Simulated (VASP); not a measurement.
# ScHO2 (Cmc2_1) in VASP: single point with r2SCAN+rVV10

Aim: the single point of ScHO2 with r2SCAN+rVV10.

Everything below comes from runs of VASP 6.6.1. Logs are shortened: lines on timing, memory, paths and dates and some standing lists are left out, and cuts for length are marked.

### 1 The cell of the first run

Symmetry: Cmc2_1, No. 36, orthorhombic system. Conventional cell: a = 3.242 Å, b = 12.865 Å, c = 4.021 Å, α = 90.00°, β = 90.00°, γ = 90.00°. Sc (site symmetry m) has 6 O at 2.07 to 2.15 Å and 2 H at 2.72 Å within 2.8 Å. Within 1.3 Å of H (site symmetry m) lie 1 O at 0.99 Å. O (site symmetry m) has 4 Sc at 2.07 to 2.15 Å and 5 O at 2.74 to 2.77 Å within 2.8 Å. Within 1.3 Å of O (site symmetry m) lie 1 H at 0.99 Å.

### 2 Single point, r2SCAN+rVV10

Contents of POSCAR:

```
ScHO2
1.0
    1.6210284664     -6.4324745604      0.0000000000
    1.6210284664      6.4324745604      0.0000000000
    0.0000000000      0.0000000000      4.0211676125
Sc H O
2 2 4
Direct
    0.3241881966      0.6758118034      0.7487030869
    0.6758118034      0.3241881966      0.2487030869
    0.9840292744      0.0159707256      0.5684271839
    0.0159707256      0.9840292744      0.0684271839
    0.7148147814      0.2851852186      0.7480148866
    0.2851852186      0.7148147814      0.2480148866
    0.9304351624      0.0695648376      0.7454558525
    0.0695648376      0.9304351624      0.2454558525
```

Contents of INCAR.step1:

```
PREC = Accurate
ENCUT = 520
ISMEAR = 0
SIGMA = 0.02
LREAL = F
LASPH = T
NELM = 80
NBANDS = 34
GGA = PE
ALGO = Normal
EDIFF = 1E-4
LWAVE = T
LCHARG = F
```

Contents of INCAR.step2:

```
PREC = Accurate
ENCUT = 520
EDIFF = 1E-6
ISMEAR = 0
SIGMA = 0.02
LREAL = F
LASPH = T
NELM = 80
ALGO = Normal
ISIF = 2
LWAVE = F
LCHARG = F
METAGGA = R2SCAN
LMIXTAU = T
LUSE_VDW = T
IVDW_NL = 2
BPARAM = 11.95
CPARAM = 0.0093
NBANDS = 34
ISTART = 1
```

Contents of KPOINTS:

```
regular mesh
0
Gamma
  6 6 6
```

Potentials or basis: VASP PAW PBE potentials, release 64 (Sc_sv, H, O).

On the command line:

```bash
$ cat potpaw_PBE.64/Sc_sv/POTCAR potpaw_PBE.64/H/POTCAR potpaw_PBE.64/O/POTCAR > POTCAR
$ cp INCAR.step1 INCAR
$ mpirun -np 1 vasp_std > vasp.out
$ cp INCAR.step2 INCAR
$ mpirun -np 1 vasp_std > vasp.out
```

OUTCAR:

```text
PREC = Accurate
   ENCUT = 520
   EDIFF = 1E-6
   ISMEAR = 0
   LREAL = F
   LASPH = T
   NELM = 80
   ISIF = 2
   METAGGA = R2SCAN
   IVDW_NL = 2
   BPARAM = 11.95
   ISTART = 1

 ion  position               nearest neighbor table
   1  0.324  0.676  0.749-   6 2.07   6 2.07   7 2.12   7 2.12   5 2.15   5 2.15   2 3.21   2 3.21
                             2 3.21   2 3.21
   2  0.676  0.324  0.249-   5 2.07   5 2.07   8 2.12   8 2.12   6 2.15   6 2.15   1 3.21   1 3.21
                             1 3.21   1 3.21
   3  0.984  0.016  0.568-   7 0.99
   4  0.016  0.984  0.068-   8 0.99
   5  0.715  0.285  0.748-   2 2.07   2 2.07   1 2.15   1 2.15
   6  0.285  0.715  0.248-   1 2.07   1 2.07   2 2.15   2 2.15
   7  0.930  0.070  0.745-   3 0.99   1 2.12   1 2.12
   8  0.070  0.930  0.245-   4 0.99   2 2.12   2 2.12

  LATTYP: Found a base centered orthorhombic cell.
 ALAT       =     3.2420569328
 B/A-ratio  =     3.9681441096
 C/A-ratio  =     1.2403136946

  Lattice vectors:

 A1 = (   1.6210284664,  -6.4324745604,   0.0000000000)
 A2 = (   1.6210284664,   6.4324745604,   0.0000000000)
 A3 = (   0.0000000000,   0.0000000000,   4.0211676125)

Analysis of symmetry for initial positions (statically):
=====================================================================
 Subroutine PRICEL returns:
 Original cell was already a primitive cell.

 Routine SETGRP: Setting up the symmetry group for a
 base centered orthorhombic supercell.

 Subroutine GETGRP returns: Found  4 space group operations
 (whereof  2 operations were pure point group operations)
 out of a pool of  8 trial point group operations.

The static configuration has the point symmetry C_1h.
 The point group associated with its full space group is C_2v.

Analysis of symmetry for dynamics (positions and initial velocities):
=====================================================================
 Subroutine PRICEL returns:
 Original cell was already a primitive cell.

 Routine SETGRP: Setting up the symmetry group for a
 base centered orthorhombic supercell.

 Subroutine GETGRP returns: Found  4 space group operations
 (whereof  2 operations were pure point group operations)
 out of a pool of  8 trial point group operations.

The dynamic configuration has the point symmetry C_1h.
 The point group associated with its full space group is C_2v.

 Subroutine INISYM returns: Found  4 space group operations
 (whereof  2 operations are pure point group operations),
 and found     1 'primitive' translations

----------------------------------------------------------------------------------------

                                     Primitive cell

  volume of cell :      83.8592

  direct lattice vectors                    reciprocal lattice vectors
     1.621028466 -6.432474560  0.000000000     0.308446156 -0.077730583  0.000000000
     1.621028466  6.432474560  0.000000000     0.308446156  0.077730583  0.000000000
     0.000000000  0.000000000  4.021167613     0.000000000  0.000000000  0.248683988

  length of vectors
     6.633585928  6.633585928  4.021167613     0.318089728  0.318089728  0.248683988

  position of ions in fractional coordinates (direct lattice)
     0.324188197  0.675811803  0.748703087
     0.675811803  0.324188197  0.248703087
     0.984029274  0.015970726  0.568427184
     0.015970726  0.984029274  0.068427184
     0.714814781  0.285185219  0.748014887
     0.285185219  0.714814781  0.248014887
     0.930435162  0.069564838  0.745455853
     0.069564838  0.930435162  0.245455853

  ion indices of the primitive-cell ions
   primitive index   ion index
                 1           1
                 2           2
                 3           3
                 4           4
                 5           5
                 6           6
                 7           7
                 8           8

----------------------------------------------------------------------------------------

 KPOINTS: regular mesh

Automatic generation of k-mesh.
 Grid dimensions read from file:
 generate k-points for:    6    6    6

 Generating k-lattice:

  Cartesian coordinates                     Fractional coordinates (reciprocal lattice)
     0.051407693 -0.012955097  0.000000000     0.166666667  0.000000000  0.000000000
     0.051407693  0.012955097  0.000000000     0.000000000  0.166666667  0.000000000
     0.000000000  0.000000000  0.041447331     0.000000000  0.000000000  0.166666667

  Length of vectors
     0.053014955  0.053014955  0.041447331

  Shift w.r.t. Gamma in fractional coordinates (k-lattice)
     0.000000000  0.000000000  0.000000000

 Subroutine IBZKPT returns following result:
 ===========================================

 Found     52 irreducible k-points:

 Following reciprocal coordinates:
            Coordinates               Weight
  0.000000  0.000000  0.000000      1.000000
  0.166667  0.000000  0.000000      4.000000
  0.333333  0.000000  0.000000      4.000000
  0.500000  0.000000  0.000000      2.000000
  0.166667  0.166667  0.000000      2.000000
  0.333333  0.166667  0.000000      4.000000
[... 16 lines left out ...]
  0.333333  0.333333  0.166667      4.000000
  0.500000  0.333333  0.166667      8.000000
 [... further k-points ...]
   k-points           NKPTS =     52   k-points in BZ     NKDIM =     52   number of bands    NBANDS=     34
   number of dos      NEDOS =    301   number of ions     NIONS =      8
   total plane-waves  NPLWV =  75000
   dimension x,y,z NGX =    50 NGY =   50 NGZ =   30
   dimension x,y,z NGXF=   100 NGYF=  100 NGZF=   60
   ions per type =               2   2   4
   NGX,Y,Z   is equivalent  to a cutoff of  12.53, 12.53, 12.40 a.u.
   NGXF,Y,Z  is equivalent  to a cutoff of  25.06, 25.06, 24.81 a.u.
 SYSTEM =  unknown system
   PREC   = accura    normal or accurate (medium, high low for compatibility)
   ISTART =      1    job   : 0-new  1-cont  2-samecut
   ICHARG =      0    charge: 1-file 2-atom 10-const
   ISPIN  =      1    spin polarized calculation?
   LNONCOLLINEAR =      F non collinear calculations
   LSORBIT =      F    spin-orbit coupling
   LASPH  =      T    aspherical Exc in radial PAW
   ENCUT  =  520.0 eV  38.22 Ry    6.18 a.u.  12.33 12.33  7.48*2*pi/ulx,y,z
   NELM   =     80;   NELMIN=  2; NELMDL=  0     # of ELM steps
   EDIFF  = 0.1E-05   stopping-criterion for ELM
   LREAL  =      F    real-space projection
[... 7 lines left out ...]
   TEBEG  =    0.0;   TEEND  =   0.0 temperature during run
   PSTRESS=    0.0 pullay stress
   NELECT =      48.0000    total number of electrons
   NUPDOWN=      -1.0000    fix difference up-down
   EMIN   =  10.00;   EMAX   =-10.00  energy-range for DOS
   EFERMI =   0.00;   METHOD = LEGACY
   ISMEAR =     0;   SIGMA  =   0.02  broadening in eV -4-tet -1-fermi 0-gaus
   EFERMI_NEDOS =   21; number of points for ismear=-14 and -15
   IALGO  =     38    algorithm
   IMIX   =      4    mixing-type and parameters
     AMIX     =   0.40;   BMIX     =  1.00
     AMIX_MAG =   1.60;   BMIX_MAG =  1.00
  volume/ion in A,a.u.               =      10.48        70.74
  Fermi-wavevector in a.u.,A,eV,Ry     =   1.359268  2.568643 25.138236  1.847608
  Thomas-Fermi vector in A             =   2.486030
   LORBIT       =      0    0 simple, 1 ext, 2 COOP (PROOUT), +10 PAW based schemes
   METAGGA = R2SCAN    functional components
   LHFCALC =     F    Hartree Fock is set to
   AEXX    =    0.0000 exact exchange contribution
   IVDW_NL    =     2    kernel type
   BPARAM     =11.9500
   IVDW    =     0    specifies the selected vdW correction
   LEPSILON=     F    determine dielectric tensor
   LRPA    =     F    only Hartree local field effects (RPA)
 non-spin polarized calculation
 Gauss-broadening in eV      SIGMA  =   0.02
  energy-cutoff  :      520.00
  volume of cell :       83.86
 maximum number of plane-waves:      2284
 NGX is ok and might be reduce to    50
   NGX = 25   NGY = 25   NGZ = 15

 number of electron      48.0000008 magnetization

 Free energy of the ion-electron system (eV)
  ---------------------------------------------------
  ext. energy  EPLUGINS =         0.00000000
  ---------------------------------------------------
  free energy    TOTEN  =       -74.69906901 eV

  energy without entropy =      -74.69906901  energy(sigma->0) =      -74.69906901

 E-fermi :   0.9588     XC(G=0): -10.6885

 val. band max:        0.6950644380   @ k =   0.0000   0.0000   0.0000
 cond. band min:       5.6830598596   @ k =   0.5000   0.5000   0.0000
 fundamental gap:      4.9879954216
 Fermi energy:         0.9588482126

 k-point     1 :       0.0000    0.0000    0.0000
  band No.  band energies     occupation
      1     -48.1492      2.00000
      2     -48.0849      2.00000
      3     -26.0907      2.00000
      4     -25.9203      2.00000
      5     -25.8145      2.00000
      6     -25.7413      2.00000
[... 26 lines left out ...]
     33       8.9600      0.00000
     34       9.1764      0.00000

 k-point     2 :       0.1667    0.0000    0.0000
  band No.  band energies     occupation
      1     -48.1379      2.00000
      2     -48.0821      2.00000
      3     -26.0492      2.00000
      4     -25.9012      2.00000
      5     -25.8934      2.00000
      6     -25.7468      2.00000
[... 26 lines left out ...]
     33       8.7733      0.00000
     34       9.0206      0.00000

 k-point     3 :       0.3333    0.0000    0.0000
  band No.  band energies     occupation
      1     -48.1119      2.00000
      2     -48.0797      2.00000
      3     -26.0822      2.00000
      4     -26.0648      2.00000
      5     -25.8492      2.00000
      6     -25.8423      2.00000
[... 26 lines left out ...]
     33       8.7786      0.00000
     34       9.1015      0.00000
[... 704 lines left out ...]
 k-point    23 :       0.3333    0.3333    0.1667
  band No.  band energies     occupation
      1     -48.1090      2.00000
      2     -48.0811      2.00000
      3     -26.0984      2.00000
      4     -26.0911      2.00000
      5     -25.8900      2.00000
      6     -25.8446      2.00000
[... 26 lines left out ...]
     33       9.1039      0.00000
     34       9.4269      0.00000

 k-point    24 :       0.5000    0.3333    0.1667
  band No.  band energies     occupation
      1     -48.1333      2.00000
      2     -48.0850      2.00000
      3     -26.0697      2.00000
      4     -25.9744      2.00000
      5     -25.8910      2.00000
      6     -25.7709      2.00000
[... 26 lines left out ...]
     33       8.9285      0.00000
     34       9.3840      0.00000

 [... further k-points ...]

------------------------ aborting loop because EDIFF is reached ----------------------------------------

  FORCE on cell =-STRESS in cart. coord.  units (eV):
  Direction    XX          YY          ZZ          XY          YZ          ZX
  --------------------------------------------------------------------------------------
  -------------------------------------------------------------------------------------
  Total        0.6613701      0.5652112      0.7379998      0.0000000      0.0000000      0.0000000
  in kB       12.6358437     10.7986750     14.0998972      0.0000000      0.0000000      0.0000000
  external PRESSURE =      12.5114720 kB  Pullay stress =       0.0000000 kB

 VOLUME and BASIS-vectors are now :
 -----------------------------------------------------------------------------
  energy-cutoff  :      520.00
  volume of cell :       83.86
      direct lattice vectors                 reciprocal lattice vectors
     1.621028466 -6.432474560  0.000000000     0.308446156 -0.077730583  0.000000000
     1.621028466  6.432474560  0.000000000     0.308446156  0.077730583  0.000000000
     0.000000000  0.000000000  4.021167613     0.000000000  0.000000000  0.248683988

 POSITION                                       TOTAL-FORCE (eV/Angst)
 -----------------------------------------------------------------------------------
      1.62103      2.26181      3.01066         0.000000     -0.059266      0.009155
      1.62103     -2.26181      1.00008         0.000000      0.059266      0.009155
      1.62103     -6.22701      2.28574         0.000000     -0.103524     -0.092269
      1.62103      6.22701      0.27516         0.000000      0.103524     -0.092269
      1.62103     -2.76358      3.00789         0.000000      0.055022      0.003827
      1.62103      2.76358      0.99731         0.000000     -0.055022      0.003827
      1.62103     -5.53753      2.99760         0.000000     -0.034962      0.079286
      1.62103      5.53753      0.98702         0.000000      0.034962      0.079286
 -----------------------------------------------------------------------------------
    total drift:                               -0.000000      0.000000     -0.000117

  FREE ENERGIE OF THE ION-ELECTRON SYSTEM (eV)
  ---------------------------------------------------
  free  energy   TOTEN  =       -74.6990690100 eV

  energy  without entropy=      -74.6990690100  energy(sigma->0) =      -74.69906901
```

Wall time 18 min (1 thread of Intel Xeon Platinum 8259CL at 2.50GHz (Skylake/Cascade Lake), shared host); peak memory 0.62 GiB.

Results:

```
Free energy            : -74.6991 eV
Pressure               : 1.3 GPa
Largest force          : 0.139 eV/Å
Band gap on the k mesh : 4.99 eV
```

Forces on the atoms (eV/Å):
```
Sc   0.000 -0.059  0.009
Sc   0.000  0.059  0.009
H    0.000 -0.104 -0.092
H    0.000  0.104 -0.092
O    0.000  0.055  0.004
O    0.000 -0.055  0.004
O    0.000 -0.035  0.079
O    0.000  0.035  0.079
```

Caveat: the PAW data sets were made with another functional, which shifts forces and pressure a little.
